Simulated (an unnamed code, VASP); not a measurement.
# TiO2 (amorphous TiO2): VASP beside the unnamed code

Aim: how closely do two programs agree when they are given the same cell, functional and k mesh? Of the first pair: The structure shown is the start of the unnamed-code relaxation below; VASP solves that cell, so the two are compared at the walk's first step.

Main program and level: unnamed code; plane waves, with VASP 6.6.1 beside it; PBE.

### Step 1. The starting structure

The cell holds 84 atoms: 28 Ti and 56 O. Cell: a = 10.201 Å, b = 11.042 Å, c = 10.073 Å, α = 87.1°, β = 93.7°, γ = 91.0°. As first built, before any earlier steps moved the atoms or strained the cell (in the runner's words): 84 atoms (28 Ti, 56 O) placed at random at 3.55 g/cm^3, melted at 5000 K for 10 ps at fixed volume with the Morse and Coulomb pair potential with partial charges (Pedone, Malavasi, Menziani, Cormack and Segre, J. Phys. Chem. B 110, 11780 (2006)). Quenched from 5000 K to 300 K at 10 K/ps and fixed volume, held 10 ps at zero pressure.

### Step 2. The unnamed code: relaxation, PBE

The unnamed code runs on its PAW soft_1 files.

The two programs are compared at the cell with which this relaxation starts, whose forces are those of its first step.

The input, input.yaml:

```yaml
crystal:
  lattice:
    - [10.19555, -0.08506, -0.33003]
    - [-0.08421, 11.03879, 0.26138]
    - [-0.32673, 0.26138, 10.06388]
  atoms:
    - { symbol: Ti, position: [0.19099, 0.13143, 0.17146] }
    - { symbol: Ti, position: [0.95299, 0.19062, 0.41373] }
    - { symbol: Ti, position: [0.90529, 0.98238, 0.68266] }
    - { symbol: Ti, position: [0.53036, 0.5649, 0.04851] }
    - { symbol: Ti, position: [0.66549, 0.30314, 0.46614] }
    - { symbol: Ti, position: [0.83833, 0.77084, 0.9688] }
    - { symbol: Ti, position: [0.37121, 0.37062, 0.23861] }
    - { symbol: Ti, position: [0.90101, 0.3404, 0.75183] }
    - { symbol: Ti, position: [0.17231, 0.1511, 0.72145] }
    - { symbol: Ti, position: [0.39908, 0.30183, 0.92893] }
    - { symbol: Ti, position: [0.1578, 0.76081, 0.56132] }
    - { symbol: Ti, position: [0.436, 0.90269, 0.71271] }
    - { symbol: Ti, position: [0.01864, 0.51, 0.11381] }
    - { symbol: Ti, position: [0.23331, 0.65561, 0.91923] }
    - { symbol: Ti, position: [0.63399, 0.17055, 0.74606] }
    - { symbol: Ti, position: [0.12371, 0.46513, 0.43766] }
    - { symbol: Ti, position: [0.99475, 0.74272, 0.26156] }
    - { symbol: Ti, position: [0.06338, 0.94861, 0.96856] }
    - { symbol: Ti, position: [0.91783, 0.6367, 0.6555] }
    - { symbol: Ti, position: [0.89887, 0.2091, 0.06891] }
    - { symbol: Ti, position: [0.40501, 0.13167, 0.46539] }
    - { symbol: Ti, position: [0.66409, 0.97093, 0.13286] }
    - { symbol: Ti, position: [0.35483, 0.87264, 0.05957] }
    - { symbol: Ti, position: [0.63499, 0.64212, 0.71851] }
    - { symbol: Ti, position: [0.39218, 0.67624, 0.34863] }
    - { symbol: Ti, position: [0.33732, 0.52135, 0.6656] }
    - { symbol: Ti, position: [0.69642, 0.61635, 0.35548] }
    - { symbol: Ti, position: [0.63069, 0.88358, 0.47244] }
    - { symbol: O, position: [0.05503, 0.27064, 0.72749] }
    - { symbol: O, position: [0.6908, 0.45309, 0.38999] }
    - { symbol: O, position: [0.27846, 0.87293, 0.61208] }
    - { symbol: O, position: [0.68228, 0.93646, 0.3109] }
    - { symbol: O, position: [0.28392, 0.14191, 0.58034] }
    - { symbol: O, position: [0.80087, 0.09432, 0.73582] }
    - { symbol: O, position: [0.84218, 0.27699, 0.90667] }
    - { symbol: O, position: [0.24035, 0.64759, 0.7363] }
    - { symbol: O, position: [0.34022, 0.79136, 0.22598] }
    - { symbol: O, position: [0.48975, 0.97694, 0.09832] }
    - { symbol: O, position: [0.29392, 0.09712, 0.3168] }
    - { symbol: O, position: [0.75861, 0.11055, 0.1028] }
    - { symbol: O, position: [0.21226, 0.39098, 0.29844] }
    - { symbol: O, position: [0.09618, 0.01005, 0.78954] }
    - { symbol: O, position: [0.02908, 0.15672, 0.26016] }
    - { symbol: O, position: [0.29106, 0.18443, 0.85171] }
    - { symbol: O, position: [0.93835, 0.49897, 0.76797] }
    - { symbol: O, position: [0.28557, 0.64431, 0.48482] }
    - { symbol: O, position: [0.01065, 0.78765, 0.65699] }
    - { symbol: O, position: [0.3901, 0.8667, 0.87579] }
    - { symbol: O, position: [0.22703, 0.98971, 0.07874] }
    - { symbol: O, position: [0.38961, 0.66942, 0.01732] }
    - { symbol: O, position: [0.03217, 0.11203, 0.01992] }
    - { symbol: O, position: [0.16501, 0.79584, 0.96319] }
    - { symbol: O, position: [0.77796, 0.90782, 0.57368] }
    - { symbol: O, position: [0.47466, 0.40496, 0.07774] }
    - { symbol: O, position: [0.84352, 0.70724, 0.33736] }
    - { symbol: O, position: [0.9401, 0.36325, 0.13328] }
    - { symbol: O, position: [0.49336, 0.98209, 0.49873] }
    - { symbol: O, position: [0.09304, 0.81383, 0.38925] }
    - { symbol: O, position: [0.99309, 0.08194, 0.55189] }
    - { symbol: O, position: [0.55046, 0.20783, 0.57878] }
    - { symbol: O, position: [0.90796, 0.90308, 0.86988] }
    - { symbol: O, position: [0.54095, 0.03445, 0.76243] }
    - { symbol: O, position: [0.24692, 0.41321, 0.56579] }
    - { symbol: O, position: [0.55313, 0.25786, 0.87047] }
    - { symbol: O, position: [0.56444, 0.7258, 0.40682] }
    - { symbol: O, position: [0.04028, 0.58954, 0.53742] }
    - { symbol: O, position: [0.60168, 0.58125, 0.89132] }
    - { symbol: O, position: [0.41817, 0.53657, 0.27281] }
    - { symbol: O, position: [0.97238, 0.85472, 0.1113] }
    - { symbol: O, position: [0.75556, 0.32197, 0.63383] }
    - { symbol: O, position: [0.29216, 0.25758, 0.10279] }
    - { symbol: O, position: [0.50841, 0.54068, 0.63742] }
    - { symbol: O, position: [0.55713, 0.78823, 0.67191] }
    - { symbol: O, position: [0.34901, 0.43574, 0.82965] }
    - { symbol: O, position: [0.70129, 0.84119, 0.03426] }
    - { symbol: O, position: [0.07494, 0.58631, 0.27188] }
    - { symbol: O, position: [0.14676, 0.52849, 0.998] }
    - { symbol: O, position: [0.77413, 0.20351, 0.39084] }
    - { symbol: O, position: [0.90694, 0.63195, 0.06839] }
    - { symbol: O, position: [0.64609, 0.61587, 0.17765] }
    - { symbol: O, position: [0.75201, 0.6224, 0.57501] }
    - { symbol: O, position: [0.47574, 0.2773, 0.35776] }
    - { symbol: O, position: [0.80427, 0.69798, 0.80684] }
    - { symbol: O, position: [0.00229, 0.34594, 0.45192] }
kpoints:
  mp_grid: { grid: [1, 1, 1] }
hamiltonian:
  xc: pbe
  pseudopotentials: { kind: paw, paw: { folder: soft_1 } }
scf:
  occupations: { method: fixed }
output:
  forces: true
  eigenvalues: true
  stress: true
relax:
  f_tol: 0.05
  max_steps: 70
```

Launch:

```bash
$ dft run input.yaml --threads 4 --pin off --max-ram 8192MiB --backend cpu --events-out ev --progress --plain --runs-dir out
```

Numbers of over 12 decimals in the logs are rounded to 6 here.

Output:

```text
Warning: output.stress: scf.convergence.dr2_threshold = 1e-7 eV (the SCF's general default) is looser than the 8.4e-9 eV advised for a printed stress (1e-10 eV for each atom of the cell: 84). What an SCF threshold leaves in a stress goes as its square root, and in the free energy as the threshold itself, and one threshold admits the most on a small cell: [figures from the program's tests cut] Every solve of this run  [...]
Engine: dft, aarch64-unknown-linux-gnu
Pseudopotentials: kind: paw
Pseudopotential: Ti, paw, valence charge 12, recommended cutoff 420 eV (normal), soft_1/Ti.paw
Pseudopotential: O, paw, valence charge 6, recommended cutoff 420 eV (normal), soft_1/O.paw
Functional definition: PBE
  parameter kappa = 0.804
  parameter beta = 0.066725
  exchange = pbe_x(kappa = kappa, mu = beta*pi^2/3)
  correlation = pbe_c(beta = beta)
Crystal: 84 atoms, lattice volume = 1130.710 Å³
Basis set: ecut = 420 eV, 22111 PW (Γ), exchange–correlation on 144×150×144 points (8 copies of the dense FFT grid, shifted against one another)
Bands: 420, of which v1, the nominal top of the filled ones, is band 336 counted from 1 (335 counted from 0)
Symmetry: 1 space group operations
Space group: P1 (ITA 1), of the structure as read, at distance tolerance 1.0e-4 Å
k-points: 1
Non-local potential: Ti, projectors of the file, l = 0: 3, l = 1: 2, l = 2: 3, l = 3: 1
Non-local potential: O, projectors of the file, l = 0: 2, l = 1: 2, l = 2: 1
PAW form: soft (Blöchl's): semilocal exchange-correlation on the pseudo side does not see the compensation charge
PAW one-centre angular grid: Ti, 590 points (default); XC on 64 Gauss nodes
PAW one-centre angular grid: O, 110 points (default); XC on 64 Gauss nodes
Initial density: superposition of atomic densities (chi_scale 0.1, normalization cell, long waves kept (reshape's long-wave potential 0.18 eV rms))
Initial wavefunctions: pseudopotential atomic-orbital guess
Functional: x = pbe(κ = 0.804, μ = 0.219515), c = pbe(β = 0.066725)
SCF iter   1: F=—  HF=-101887.358807 eV  |F-HF|=—  |Δ(HF+E_count)|=         —  Δρ=5.84e-2  dr2=4.79e1  ethr=3.10e-3  ⟨swp⟩=3.0  Hψ=1220  notcnv=0  defer=71
preconditioner: auto → Resta (q_TF=auto, 2.502 Å⁻¹)  ε∞=6.8  [insulator: Δε(μ)=2.657 eV  Ē_g=9.716 eV  n_scr=284 (ndim 8)  ℏωp=23.4 eV  f_vac=0.043  ε∞_Penn≈6.8]
SCF iter   2: F=—  HF=-101879.109730 eV  |F-HF|=—  |Δ(HF+E_count)|=    8.25e0  Δρ=3.26e-2  dr2=1.53e1  ethr=3.10e-3  ⟨swp⟩=2.0  Hψ=715  notcnv=0  defer=75
SCF iter   3: F=—  HF=-101877.849261 eV  |F-HF|=—  |Δ(HF+E_count)|=    1.26e0  Δρ=2.73e-2  dr2=9.68e0  ethr=2.28e-3  ⟨swp⟩=3.0  Hψ=1020  notcnv=0  defer=70
SCF iter   4: F=—  HF=-101876.394181 eV  |F-HF|=—  |Δ(HF+E_count)|=    1.46e0  Δρ=8.11e-3  dr2=7.91e-1  ethr=1.44e-3  ⟨swp⟩=3.0  Hψ=1086  notcnv=0  defer=69
SCF iter   5: F=—  HF=-101876.577557 eV  |F-HF|=—  |Δ(HF+E_count)|=   1.83e-1  Δρ=4.57e-3  dr2=2.94e-1  ethr=1.18e-4  ⟨swp⟩=3.0  Hψ=539  notcnv=0  defer=82
SCF iter   6: F=—  HF=-101876.620139 eV  |F-HF|=—  |Δ(HF+E_count)|=   4.26e-2  Δρ=2.00e-3  dr2=6.24e-2  ethr=4.37e-5  ⟨swp⟩=3.0  Hψ=525  notcnv=0  defer=82
SCF iter   7: F=—  HF=-101876.668212 eV  |F-HF|=—  |Δ(HF+E_count)|=   4.81e-2  Δρ=1.34e-3  dr2=2.25e-2  ethr=9.29e-6  ⟨swp⟩=2.0  Hψ=590  notcnv=0  defer=82
SCF iter   8: F=—  HF=-101876.675316 eV  |F-HF|=—  |Δ(HF+E_count)|=   7.10e-3  Δρ=4.70e-4  dr2=3.31e-3  ethr=3.35e-6  ⟨swp⟩=2.0  Hψ=577  notcnv=0  defer=82
SCF iter   9: F=—  HF=-101876.677698 eV  |F-HF|=—  |Δ(HF+E_count)|=   2.38e-3  Δρ=2.94e-4  dr2=1.25e-3  ethr=4.93e-7  ⟨swp⟩=2.0  Hψ=522  notcnv=0  defer=82
SCF iter  10: F=—  HF=-101876.678233 eV  |F-HF|=—  |Δ(HF+E_count)|=   5.35e-4  Δρ=1.46e-4  dr2=3.19e-4  ethr=1.86e-7  ⟨swp⟩=2.0  Hψ=652  notcnv=0  defer=82
SCF iter  11: F=—  HF=-101876.678465 eV  |F-HF|=—  |Δ(HF+E_count)|=   2.32e-4  Δρ=9.49e-5  dr2=1.32e-4  ethr=4.74e-8  ⟨swp⟩=2.0  Hψ=537  notcnv=0  defer=82
SCF iter  12: F=-101876.678490 eV  HF=-101876.678488 eV  |F-HF|=2.17e-6  |Δ(HF+E_count)|=   2.33e-5  Δρ=4.08e-5  dr2=2.58e-5  ethr=9.30e-9  ⟨swp⟩=10.0  Hψ=2040  notcnv=0
[...]
--- Relaxed structure (3 steps of the walk, 3 accepted, 0 SCFs on fresh bases) ---
  F+E_penalty+E_count = -101876.73060480 eV   max|allowed force component| = 4.547e-2 eV/Å
  atoms:
    - { symbol: Ti, position: [0.190477, 0.131190, 0.170799] }
    - { symbol: Ti, position: [0.953247, 0.190243, 0.414167] }
    - { symbol: Ti, position: [0.907187, 0.982293, 0.682596] }
    - { symbol: Ti, position: [0.531291, 0.564256, 0.048908] }
    - { symbol: Ti, position: [0.664989, 0.303333, 0.466044] }
    - { symbol: Ti, position: [0.836775, 0.770739, 0.969209] }
    - { symbol: Ti, position: [0.371354, 0.370279, 0.238167] }
    - { symbol: Ti, position: [0.901294, 0.341960, 0.752568] }
    - { symbol: Ti, position: [0.172685, 0.150690, 0.721438] }
    - { symbol: Ti, position: [0.399452, 0.301771, 0.929300] }
    - { symbol: Ti, position: [0.158610, 0.761475, 0.560808] }
    - { symbol: Ti, position: [0.436929, 0.902961, 0.713471] }
    - { symbol: Ti, position: [0.018525, 0.510053, 0.114484] }
    - { symbol: Ti, position: [0.232740, 0.655355, 0.918538] }
    - { symbol: Ti, position: [0.635372, 0.171367, 0.746528] }
    - { symbol: Ti, position: [0.122960, 0.465159, 0.437153] }
    - { symbol: Ti, position: [0.995890, 0.743862, 0.261280] }
    - { symbol: Ti, position: [0.061807, 0.948915, 0.968378] }
    - { symbol: Ti, position: [0.918836, 0.636967, 0.656608] }
    - { symbol: Ti, position: [0.897163, 0.210339, 0.068702] }
    - { symbol: Ti, position: [0.405383, 0.131298, 0.464942] }
    - { symbol: Ti, position: [0.663405, 0.970893, 0.132994] }
    - { symbol: Ti, position: [0.353872, 0.871683, 0.059420] }
    - { symbol: Ti, position: [0.635305, 0.641545, 0.718754] }
    - { symbol: Ti, position: [0.391131, 0.675637, 0.347653] }
    - { symbol: Ti, position: [0.336845, 0.520273, 0.665702] }
    - { symbol: Ti, position: [0.696880, 0.615877, 0.355638] }
    - { symbol: Ti, position: [0.631415, 0.882914, 0.472098] }
    - { symbol: O, position: [0.055764, 0.271267, 0.727784] }
    - { symbol: O, position: [0.692021, 0.452705, 0.389476] }
    - { symbol: O, position: [0.278803, 0.874313, 0.612076] }
    - { symbol: O, position: [0.683383, 0.936129, 0.310697] }
    - { symbol: O, position: [0.283267, 0.141748, 0.579476] }
    - { symbol: O, position: [0.802934, 0.095248, 0.735601] }
    - { symbol: O, position: [0.840128, 0.278121, 0.906476] }
    - { symbol: O, position: [0.240654, 0.647970, 0.735779] }
    - { symbol: O, position: [0.338037, 0.790818, 0.225551] }
    - { symbol: O, position: [0.487961, 0.978105, 0.099376] }
    - { symbol: O, position: [0.294111, 0.096238, 0.316172] }
    - { symbol: O, position: [0.756263, 0.111721, 0.102492] }
    - { symbol: O, position: [0.210644, 0.390512, 0.297037] }
    - { symbol: O, position: [0.096827, 0.00922887, 0.789591] }
    - { symbol: O, position: [0.028002, 0.156993, 0.259422] }
    - { symbol: O, position: [0.292327, 0.183128, 0.851927] }
    - { symbol: O, position: [0.940282, 0.499995, 0.769881] }
    - { symbol: O, position: [0.285924, 0.643701, 0.485327] }
    - { symbol: O, position: [0.011232, 0.788607, 0.657182] }
    - { symbol: O, position: [0.390606, 0.865748, 0.876240] }
    - { symbol: O, position: [0.226041, 0.989270, 0.078492] }
    - { symbol: O, position: [0.389581, 0.669072, 0.017674] }
    - { symbol: O, position: [0.030814, 0.112831, 0.018869] }
    - { symbol: O, position: [0.163151, 0.795226, 0.963063] }
[...]
- { symbol: O, position: [0.146870, 0.527553, 0.997717] }
    - { symbol: O, position: [0.772998, 0.201643, 0.391317] }
    - { symbol: O, position: [0.906242, 0.632275, 0.069118] }
    - { symbol: O, position: [0.648049, 0.615851, 0.177498] }
    - { symbol: O, position: [0.752498, 0.621807, 0.575043] }
    - { symbol: O, position: [0.476460, 0.277176, 0.357698] }
    - { symbol: O, position: [0.804716, 0.698235, 0.806681] }
    - { symbol: O, position: [0.000516664, 0.346214, 0.451952] }
```

Run time: 57 s. Hardware: 4 threads of Arm Neoverse V1, shared host; peak memory 1.6 GiB.

### Step 3. VASP: single point, PBE, start cell, pair 1

The same cell, functional and mesh now go to VASP, with its own data sets.

Lines of VASP's logs that name or quote its potential files are left out.

The input, INCAR:

```
SYSTEM = TiO2
PREC = Accurate
ENCUT = 520
EDIFF = 1E-06
NELM = 120
ISMEAR = 0
SIGMA = 0.01
LREAL = Auto
ALGO = Normal
GGA = PE
NBANDS = 400
LASPH = .TRUE.
LORBIT = 11
LWAVE = .FALSE.
LCHARG = .FALSE.
ISIF = 2
GGA_COMPAT = .FALSE.
EFERMI = MIDGAP
NCORE = 2
```

The input, POSCAR:

```
TiO2
1.0
   10.1955500000     -0.0850600000     -0.3300300000
   -0.0842100000     11.0387900000      0.2613800000
   -0.3267300000      0.2613800000     10.0638800000
Ti O
28 56
Direct
    0.1909940859      0.1314300772      0.1714627544
    0.9529872246      0.1906206534      0.4137261123
    0.9052941073      0.9823785813      0.6826591832
    0.5303607436      0.5649018965      0.0485082193
    0.6654893319      0.3031370574      0.4661420327
    0.8383313237      0.7708438520      0.9688004349
    0.3712081113      0.3706209850      0.2386094528
    0.9010116542      0.3404021431      0.7518259920
    0.1723147129      0.1511021414      0.7214487799
    0.3990785823      0.3018304125      0.9289275579
    0.1578008572      0.7608085408      0.5613162002
    0.4360019697      0.9026893025      0.7127120753
    0.0186386413      0.5099959603      0.1138078521
    0.2333125445      0.6556132352      0.9192315441
    0.6339944308      0.1705460801      0.7460601525
    0.1237073758      0.4651258981      0.4376594850
    0.9947479680      0.7427216082      0.2615555927
    0.0633845351      0.9486120583      0.9685598972
    0.9178307063      0.6367034479      0.6555016674
    0.8988748515      0.2091032299      0.0689098305
    0.4050145127      0.1316726149      0.4653921104
    0.6640908221      0.9709271188      0.1328601855
    0.3548262432      0.8726419233      0.0595706784
    0.6349860956      0.6421181139      0.7185129024
    0.3921763825      0.6762365703      0.3486304742
    0.3373212704      0.5213539782      0.6656035879
    0.6964165240      0.6163466339      0.3554829412
    0.6306935107      0.8835805332      0.4724417918
    0.0550323397      0.2706391190      0.7274950288
    0.6907991478      0.4530861300      0.3899943948
    0.2784641872      0.8729307994      0.6120834989
    0.6822820639      0.9364586868      0.3109041421
    0.2839244877      0.1419141375      0.5803437721
    0.8008744804      0.0943214726      0.7358154964
    0.8421774763      0.2769913680      0.9066725586
    0.2403504855      0.6475881470      0.7363021301
    0.3402244192      0.7913614417      0.2259802592
    0.4897521334      0.9769421702      0.0983199076
    0.2939209716      0.0971208122      0.3167980243
    0.7586052141      0.1105517095      0.1027999611
    0.2122625618      0.3909802574      0.2984394283
    0.0961803790      0.0100474461      0.7895380518
    0.0290812933      0.1567175952      0.2601615733
    0.2910594510      0.1844256811      0.8517145640
    0.9383541866      0.4989663015      0.7679707250
    0.2855717729      0.6443069679      0.4848168198
    0.0106502591      0.7876481589      0.6569871093
    0.3901045854      0.8667045306      0.8757861765
    0.2270275345      0.9897126201      0.0787404870
    0.3896142107      0.6694224068      0.0173204320
    0.0321651030      0.1120258897      0.0199161876
    0.1650054086      0.7958369022      0.9631912230
    0.7779557198      0.9078190646      0.5736816197
    0.4746583336      0.4049586763      0.0777437123
    0.8435230678      0.7072397844      0.3373579160
    0.9400999263      0.3632488833      0.1332801251
    0.4933574822      0.9820920461      0.4987264903
    0.0930418486      0.8138275459      0.3892522921
    0.9930919353      0.0819401371      0.5518878026
    0.5504563839      0.2078344692      0.5787771065
    0.9079613362      0.9030755092      0.8698840411
    0.5409527487      0.0344538614      0.7624320923
    0.2469173520      0.4132079221      0.5657942908
    0.5531260395      0.2578565503      0.8704743739
    0.5644364006      0.7258020840      0.4068183242
    0.0402759719      0.5895443157      0.5374167007
    0.6016809658      0.5812508034      0.8913207862
    0.4181746684      0.5365680434      0.2728134706
    0.9723792491      0.8547240296      0.1112996734
    0.7555556068      0.3219734071      0.6338309487
    0.2921643718      0.2575810814      0.1027930047
    0.5084077220      0.5406783761      0.6374248587
    0.5571264276      0.7882263194      0.6719120100
    0.3490115692      0.4357391703      0.8296492788
    0.7012892709      0.8411879465      0.0342588338
    0.0749351096      0.5863060725      0.2718814367
    0.1467583804      0.5284931466      0.9980044605
    0.7741257134      0.2035086029      0.3908424614
    0.9069408356      0.6319505486      0.0683869889
    0.6460863663      0.6158665791      0.1776504367
    0.7520128499      0.6224025312      0.5750071769
    0.4757410364      0.2772999475      0.3577574607
    0.8042718668      0.6979769229      0.8068355978
    0.0022937890      0.3459412795      0.4519166452
```

The input, KPOINTS:

```
Automatic mesh
0
Gamma
1 1 1
0 0 0
```

PAW data sets: Ti_sv and O (PBE family, release 64).

Launch:

```bash
$ mpirun -np 8 vasp_gam
```

Output:

```text
[banner, memory and clock lines left out]
running    8 mpi-ranks, on    1 nodes
[...]
LDA part: xc-table for (Slater+PW92), standard interpolation
 POSCAR, INCAR and KPOINTS ok, starting setup
[...]
entering main loop
       N       E                     dE             d eps       ncg     rms          rms(c)
DAV:   1     0.134905320400E+05    0.13491E+05   -0.36804E+05   800   0.208E+03
DAV:   2     0.249795617937E+04   -0.10993E+05   -0.10571E+05   800   0.655E+02
DAV:   3    -0.565890848869E+03   -0.30638E+04   -0.29022E+04   984   0.291E+02
DAV:   4    -0.945514900666E+03   -0.37962E+03   -0.37822E+03  1096   0.111E+02
[...]
DAV:  19    -0.745270857900E+03   -0.70087E-05   -0.15670E-05  1024   0.104E-02    0.784E-03
DAV:  20    -0.745270859308E+03   -0.14088E-05   -0.51471E-06   800   0.669E-03    0.498E-03
DAV:  21    -0.745270859280E+03    0.28042E-07   -0.19185E-06   520   0.408E-03
   1 F= -.74527086E+03 E0= -.74527086E+03  d E =0.000000E+00
```

Parts of OUTCAR (step 3):

```text
  FREE ENERGIE OF THE ION-ELECTRON SYSTEM (eV)
  ---------------------------------------------------
  free  energy   TOTEN  =      -745.2708592805 eV

  energy  without entropy=     -745.2708592805  energy(sigma->0) =     -745.27085928
```

The run ends at a pressure of 2.30 GPa, with forces up to 0.37 eV/Å.

### Step 4. Comparison

Known differences besides the potentials themselves: fixed occupations in the unnamed code, narrow Gaussian smearing in VASP; the cutoff is 420 eV in the unnamed code and 520 eV in VASP (PREC = Accurate, projectors in real space). Total energies have different zeros and are not compared.

Forces on 8 of the 84 atoms, those with the largest forces and the largest differences (eV/Å; atoms numbered as in POSCAR):

| atom | unnamed code x, y, z | VASP x, y, z |
| --- | --- | --- |
| Ti3 | 0.228, -0.072, 0.051 | 0.327, -0.159, 0.053 |
| Ti5 | -0.161, 0.200, -0.030 | -0.237, 0.207, -0.032 |
| Ti10 | -0.130, 0.158, 0.144 | -0.149, 0.143, 0.246 |
| Ti15 | 0.029, 0.066, 0.020 | 0.107, 0.127, 0.038 |
| Ti17 | 0.258, 0.035, -0.196 | 0.258, 0.024, -0.268 |
| Ti22 | 0.265, -0.073, 0.133 | 0.299, -0.062, 0.123 |
| Ti23 | -0.119, -0.253, -0.051 | -0.142, -0.321, -0.081 |
| O72 | 0.211, -0.087, -0.133 | 0.265, -0.111, -0.173 |

The forces differ by 33 meV/Å r.m.s., which is 29.3 % of the r.m.s. force of 0.113 eV/Å (both taken over all components).

(Continued in part 2 of 3.)

[Lines on the potential files, build, host, timing and source positions are cut from VASP's logs without a mark.]

[Logs are printed without paths, hosts, clocks, repeated set-up lines and the standing remarks that a program may print on its own settings, such as how far it seeks lower states.]

[Hosts, paths, dates, database ids (printed as entryN), source tags and the programs' standing remarks are cut or masked in the printed files.]

[VASP runs that did not converge can be left out without a line of their own.]
